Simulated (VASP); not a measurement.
# TiAu (P-6m2) in VASP: notebook

The runs below take TiAu through single point, relaxation of cell and atoms, with BLYP+D3(BJ).

Everything below comes from runs of VASP 6.6.1. Logs are shortened: lines on timing, memory, paths and dates and some standing lists are left out, and cuts for length are marked.

### Step 1. The cell of the first run

Symmetry: P-6m2, No. 187, hexagonal system. Conventional cell: a = 2.926 Å, b = 2.926 Å, c = 4.450 Å, α = 90.00°, β = 90.00°, γ = 120.00°. Ti (site symmetry -6m2) has 6 Au at 2.79 Å and 6 Ti at 2.93 Å within 3.7 Å. Within 3.7 Å of Au (site symmetry -6m2) lie 6 Ti at 2.79 Å and 6 Au at 2.93 Å.

### Step 2. Single point, BLYP+D3(BJ)

File INCAR:

```
  PREC = Accurate
  ENCUT = 540
  EDIFF = 1E-6
  ISMEAR = 1
  SIGMA = 0.1
  LREAL = False
  LASPH = True
  NELM = 120
  ALGO = Normal
  ISIF = 2
  LWAVE = False
  LCHARG = False
  GGA = B5
  ALDAX = 1.0
  AGGAX = 1.0
  AGGAC = 1.0
  ALDAC = 0.0
  IVDW = 12
  VDW_S6 = 1.0
  VDW_S8 = 2.6996
  VDW_A1 = 0.4298
  VDW_A2 = 4.2359
  NBANDS = 22
  GGA_COMPAT = False
```

File KPOINTS:

```
Automatic mesh
0
Gamma
  13 13 7
```

File POSCAR:

```
TiAu
1.0
    2.9264864358      0.0000000000      0.0000000000
   -1.4632432179      2.5344115973      0.0000000000
    0.0000000000      0.0000000000      4.4504154545
Ti Au
1 1
Direct
    0.0000000000      0.0000000000      0.0000000000
    0.3333333333      0.6666666667      0.5000000000
```

Potentials or basis: VASP PAW PBE potentials, release 64 (Ti_sv, Au_sv_GW).

Command:

```
cat potpaw_PBE.64/Ti_sv/POTCAR potpaw_PBE.64/Au_sv_GW/POTCAR > POTCAR
mpirun -np 1 vasp_std > vasp.out
```

OUTCAR:

```text
PREC = Accurate
   ENCUT = 540
   EDIFF = 1E-6
   ISMEAR = 1
   LREAL = False
   LASPH = True
   NELM = 120
   ISIF = 2
   GGA = B5
   IVDW = 12
 IVDW          = 12

 ion  position               nearest neighbor table
   1  0.000  0.000  0.000-   2 2.79   2 2.79   2 2.79   2 2.79   2 2.79   2 2.79
   2  0.333  0.667  0.500-   1 2.79   1 2.79   1 2.79   1 2.79   1 2.79   1 2.79

  LATTYP: Found a hexagonal cell.
 ALAT       =     2.9264864358
 C/A-ratio  =     1.5207367443

  Lattice vectors:

 A1 = (   2.9264864358,   0.0000000000,   0.0000000000)
 A2 = (  -1.4632432179,   2.5344115973,   0.0000000000)
 A3 = (   0.0000000000,   0.0000000000,   4.4504154545)

Analysis of symmetry for initial positions (statically):
=====================================================================
 Subroutine PRICEL returns:
 Original cell was already a primitive cell.

 Routine SETGRP: Setting up the symmetry group for a
 hexagonal supercell.

 Subroutine GETGRP returns: Found 12 space group operations
 (whereof 12 operations were pure point group operations)
 out of a pool of 24 trial point group operations.

The static configuration has the point symmetry D_3h.

Analysis of symmetry for dynamics (positions and initial velocities):
=====================================================================
 Subroutine PRICEL returns:
 Original cell was already a primitive cell.

 Routine SETGRP: Setting up the symmetry group for a
 hexagonal supercell.

 Subroutine GETGRP returns: Found 12 space group operations
 (whereof 12 operations were pure point group operations)
 out of a pool of 24 trial point group operations.

The dynamic configuration has the point symmetry D_3h.

 Subroutine INISYM returns: Found 12 space group operations
 (whereof 12 operations are pure point group operations),
 and found     1 'primitive' translations

----------------------------------------------------------------------------------------

                                     Primitive cell

  volume of cell :      33.0084

  direct lattice vectors                    reciprocal lattice vectors
     2.926486436  0.000000000  0.000000000     0.341706692  0.197284451  0.000000000
    -1.463243218  2.534411597  0.000000000     0.000000000  0.394568902  0.000000000
     0.000000000  0.000000000  4.450415454     0.000000000  0.000000000  0.224698123

  length of vectors
     2.926486436  2.926486436  4.450415454     0.394568902  0.394568902  0.224698123

[... 71 lines left out ...]
   PREC   = accura    normal or accurate (medium, high low for compatibility)
   ISTART =      0    job   : 0-new  1-cont  2-samecut
   ICHARG =      2    charge: 1-file 2-atom 10-const
   ISPIN  =      1    spin polarized calculation?
   LNONCOLLINEAR =      F non collinear calculations
   LSORBIT =      F    spin-orbit coupling
   LASPH  =      T    aspherical Exc in radial PAW
   ENCUT  =  540.0 eV  39.69 Ry    6.30 a.u.   5.54  5.54  8.43*2*pi/ulx,y,z
   NELM   =    120;   NELMIN=  2; NELMDL= -5     # of ELM steps
   EDIFF  = 0.1E-05   stopping-criterion for ELM
   LREAL  =      F    real-space projection
[... 7 lines left out ...]
   TEBEG  =    0.0;   TEEND  =   0.0 temperature during run
   PSTRESS=    0.0 pullay stress
   NELECT =      31.0000    total number of electrons
   NUPDOWN=      -1.0000    fix difference up-down
   EMIN   =  10.00;   EMAX   =-10.00  energy-range for DOS
   EFERMI =   0.00;   METHOD = LEGACY
   ISMEAR =     1;   SIGMA  =   0.10  broadening in eV -4-tet -1-fermi 0-gaus
   EFERMI_NEDOS =   21; number of points for ismear=-14 and -15
   IALGO  =     38    algorithm
   IMIX   =      4    mixing-type and parameters
     AMIX     =   0.40;   BMIX     =  1.00
     AMIX_MAG =   1.60;   BMIX_MAG =  1.00
  volume/ion in A,a.u.               =      16.50       111.38
  Fermi-wavevector in a.u.,A,eV,Ry     =   1.603199  3.029606 34.970316  2.570246
  Thomas-Fermi vector in A             =   2.699899
   LORBIT       =      0    0 simple, 1 ext, 2 COOP (PROOUT), +10 PAW based schemes
   GGA     = B5    functional components
   LHFCALC =     F    Hartree Fock is set to
   AEXX    =    0.0000 exact exchange contribution
   IVDW    =    12    specifies the selected vdW correction
   LEPSILON=     F    determine dielectric tensor
   LRPA    =     F    only Hartree local field effects (RPA)
 non-spin polarized calculation
 Methfessel and Paxton  Order N= 1 SIGMA  =   0.10
  energy-cutoff  :      540.00
  volume of cell :       33.01
 maximum number of plane-waves:       965
 NGX is ok and might be reduce to    24
   NGX = 11   NGY = 11   NGZ = 17

 number of electron      30.9999993 magnetization

 Free energy of the ion-electron system (eV)
  ---------------------------------------------------
  ext. energy  EPLUGINS =         0.00000000
  ---------------------------------------------------
  free energy    TOTEN  =        -8.83840786 eV

  energy without entropy =       -8.83841286  energy(sigma->0) =       -8.83840953

 E-fermi :   9.9481     XC(G=0): -12.0219

 val. band max:        9.9445888707   @ k =   0.2308   0.0769   0.2857
 cond. band min:       9.9484287278   @ k =   0.1538   0.1538   0.4286
 fundamental gap:      0.0038398572
 Fermi energy:         9.9480795715

 k-point     1 :       0.0000    0.0000    0.0000
  band No.  band energies     occupation
      1     -96.0346      2.00000
      2     -47.7023      2.00000
      3     -47.5161      2.00000
      4     -47.5161      2.00000
      5     -46.7820      2.00000
      6     -23.3361      2.00000
[... 589 lines left out ...]
     21      18.0410      0.00000
     22      23.0358      0.00000

 [... further k-points ...]

------------------------ aborting loop because EDIFF is reached ----------------------------------------

 Edisp (eV)   -3.07287

 E8    (eV) :    -2.3184

  FORCE on cell =-STRESS in cart. coord.  units (eV):
  Direction    XX          YY          ZZ          XY          YZ          ZX
  --------------------------------------------------------------------------------------
  -------------------------------------------------------------------------------------
  Total       0.00183     0.00183     0.09070     0.00000    -0.00000    -0.00000
  in kB       0.08880     0.08880     4.40233     0.00000    -0.00000    -0.00000
  external pressure =        1.53 kB  Pullay stress =        0.00 kB

 VOLUME and BASIS-vectors are now :
 -----------------------------------------------------------------------------
  energy-cutoff  :      540.00
  volume of cell :       33.01
      direct lattice vectors                 reciprocal lattice vectors
     2.926486436  0.000000000  0.000000000     0.341706692  0.197284451  0.000000000
    -1.463243218  2.534411597  0.000000000     0.000000000  0.394568902  0.000000000
     0.000000000  0.000000000  4.450415454     0.000000000  0.000000000  0.224698123

 POSITION                                       TOTAL-FORCE (eV/Angst)
 -----------------------------------------------------------------------------------
      0.00000      0.00000      0.00000        -0.000000      0.000000      0.000000
     -0.00000      1.68961      2.22521         0.000000      0.000000      0.000000
 -----------------------------------------------------------------------------------
    total drift:                                0.000001     -0.000000     -0.000000

  FREE ENERGIE OF THE ION-ELECTRON SYSTEM (eV)
  ---------------------------------------------------
  free  energy   TOTEN  =       -11.9112792384 eV

  energy  without entropy=      -11.9112842363  energy(sigma->0) =      -11.91128090
```

OSZICAR:

```text
N       E                     dE             d eps       ncg     rms          rms(c)
DAV:   1     0.521039594512E+03    0.52104E+03   -0.17758E+04  4434   0.212E+03
DAV:   2     0.448639190549E+02   -0.47618E+03   -0.45166E+03  5198   0.771E+02
DAV:   3    -0.981479857846E+01   -0.54679E+02   -0.51974E+02  5922   0.238E+02
DAV:   4    -0.124900709951E+02   -0.26753E+01   -0.26477E+01  4882   0.489E+01
DAV:   5    -0.127509041788E+02   -0.26083E+00   -0.26039E+00  5982   0.172E+01    0.165E+01
DAV:   6    -0.115345526873E+02    0.12164E+01   -0.41829E+01  6432   0.975E+01    0.210E+01
DAV:   7    -0.890991972333E+01    0.26246E+01   -0.43677E+00  5592   0.350E+01    0.444E+00
DAV:   8    -0.884175089364E+01    0.68169E-01   -0.55933E-01  6978   0.117E+01    0.125E+00
DAV:   9    -0.883770491652E+01    0.40460E-02   -0.49872E-02  5174   0.251E+00    0.424E-01
DAV:  10    -0.883831711802E+01   -0.61220E-03   -0.44318E-03  5508   0.854E-01    0.141E-01
DAV:  11    -0.883840138520E+01   -0.84267E-04   -0.54905E-04  5150   0.275E-01    0.660E-02
DAV:  12    -0.883840969715E+01   -0.83120E-05   -0.77657E-05  6470   0.124E-01    0.261E-02
DAV:  13    -0.883840873396E+01    0.96319E-06   -0.16301E-05  4730   0.551E-02    0.517E-03
DAV:  14    -0.883840785968E+01    0.87428E-06   -0.13313E-06  4046   0.129E-02
   1 F= -.11911279E+02 E0= -.11911281E+02  d E =0.499792E-05
```

stdout:

```text
POSCAR found type information on POSCAR TiAu
 POSCAR found :  2 types and       2 ions
 scaLAPACK will be used
 -----------------------------------------------------------------------------
|                                                                             |
|                                                                             |
|     You enforced a specific xc type in the INCAR file but a different       |
|     I HOPE YOU KNOW WHAT YOU ARE DOING!                                     |
|                                                                             |
 -----------------------------------------------------------------------------

 LDA part: xc-table for (Slater(with rela. corr.)+VWN5), standard interpolation
 POSCAR, INCAR and KPOINTS ok, starting setup
 FFT: planning ... GRIDC
 FFT: planning ... GRID_SOFT
 FFT: planning ... GRID
 WAVECAR not read
 entering main loop
```

Run time: 75 s. Hardware: 1 thread of Intel Xeon 6975P-C (Granite Rapids), shared host; peak memory 0.22 GiB.

Results:

| Item | Value |
| --- | --- |
| Free energy | -11.9113 eV |
| Pressure | 0.2 GPa |
| Band gap on the k mesh | zero (an odd number of electrons rules out a gap without spin polarisation) |
| Dispersion energy per atom | -1.536 eV |

Caveat: the dispersion term is far too large for a dense solid, which distorts pressure and volume; the PAW data sets were made with another functional, which shifts forces and pressure a little; spin-orbit coupling is left out, which moves the levels of the heavy elements.

### Step 3. Relaxation of cell and atoms, BLYP+D3(BJ)

This run uses another cell than the first one, of 17.59 Å³/atom.

File INCAR:

```
SYSTEM = TiAu
PREC = Accurate
ENCUT = 540
EDIFF = 1E-7
ISMEAR = 1
SIGMA = 0.1
LREAL = .FALSE.
LASPH = .TRUE.
NELM = 120
ALGO = Normal
ISIF = 3
LWAVE = .FALSE.
LCHARG = .FALSE.
GGA = B5
ALDAX = 1.0
AGGAX = 1.0
AGGAC = 1.0
ALDAC = 0.0
IVDW = 12
VDW_S6 = 1.0
VDW_S8 = 2.6996
VDW_A1 = 0.4298
VDW_A2 = 4.2359
IBRION = 2
NSW = 80
EDIFFG = -0.02
GGA_COMPAT = .FALSE.
NELMIN = 4
```

File KPOINTS:

```
regular mesh
0
G
  13 13 7
  0 0 0
```

File POSCAR:

```
TiAu
1.0
    2.9864760000      0.0000000000      0.0000000000
   -1.4932380000      2.5863640000      0.0000000000
    0.0000000000      0.0000000000      4.5540180000
Ti Au
1 1
Direct
    0.0000000000      0.0000000000      0.0000000000
    0.3333333333      0.6666666667      0.5000000000
```

Potentials or basis: VASP PAW PBE potentials, release 64 (Ti_sv, Au_sv_GW).

Command:

```
cat potpaw_PBE.64/Ti_sv/POTCAR potpaw_PBE.64/Au_sv_GW/POTCAR > POTCAR
mpirun -np 1 vasp_std > vasp.out
```

Run time: 5 min. Hardware: 1 thread of AMD EPYC 9R45 (Zen 5), shared host; peak memory 0.2 GiB.

The run converged. Its results:

```
Free energy                           : -11.9147 eV
Relaxed volume                        : 16.53 Å³/atom
Relaxed cell                          : a = 2.926 Å, b = 2.926 Å, c = 4.461 Å, α = 90.00°, β = 90.00°, γ = 120.00°
Space group after relaxing (to 0.1 Å) : P-6m2 (No. 187)
Energy gained by relaxing             : 28.0 meV/atom
Ionic steps                           : 6
Pressure after relaxing               : 0.1 GPa
Band gap on the k mesh                : zero (an odd number of electrons rules out a gap without spin polarisation)
Dispersion energy per atom            : -1.534 eV
```

Stress tensor (GPa, compression positive):
```
0.02 0.00 0.00
0.00 0.02 0.00
0.00 0.00 0.12
```

The path:
| step | energy change (eV) | largest force (eV/Å) | pressure (GPa) | volume (Å³) |
| --- | --- | --- | --- | --- |
| 1 | 0.0000 | 0.0000 | -8.05 | 35.18 |
| 2 | 0.0302 | 0.0000 | 12.68 | 30.86 |
| 3 | -0.0557 | 0.0000 | -0.18 | 33.15 |
| 4 | -0.0557 | 0.0000 | -0.03 | 33.11 |
| 5 | -0.0559 | 0.0000 | 0.02 | 33.09 |
| 6 | -0.0560 | 0.0000 | 0.06 | 33.06 |

Final structure:
```
Ti Au
1.0
     2.92556    0.00000    0.00000
    -1.46278    2.53361    0.00000
     0.00000    0.00000    4.46079
Ti Au
1 1
Direct
  0.00000 0.00000 0.00000
  0.33333 0.66667 0.50000
```

Levels at points of the mesh, in eV from the Fermi level:
| k point | band 14 | band 15 | band 16 | band 17 | band 18 | band 19 |
| --- | --- | --- | --- | --- | --- | --- |
| (0.00, 0.00, 0.00) | -4.04 | -1.00 | 0.28 | 0.78 | 0.78 | 2.25 |

Caveat: the dispersion term is far too large for a dense solid, which distorts pressure and volume; the PAW data sets were made with another functional, which shifts forces and pressure a little; spin-orbit coupling is left out, which moves the levels of the heavy elements.
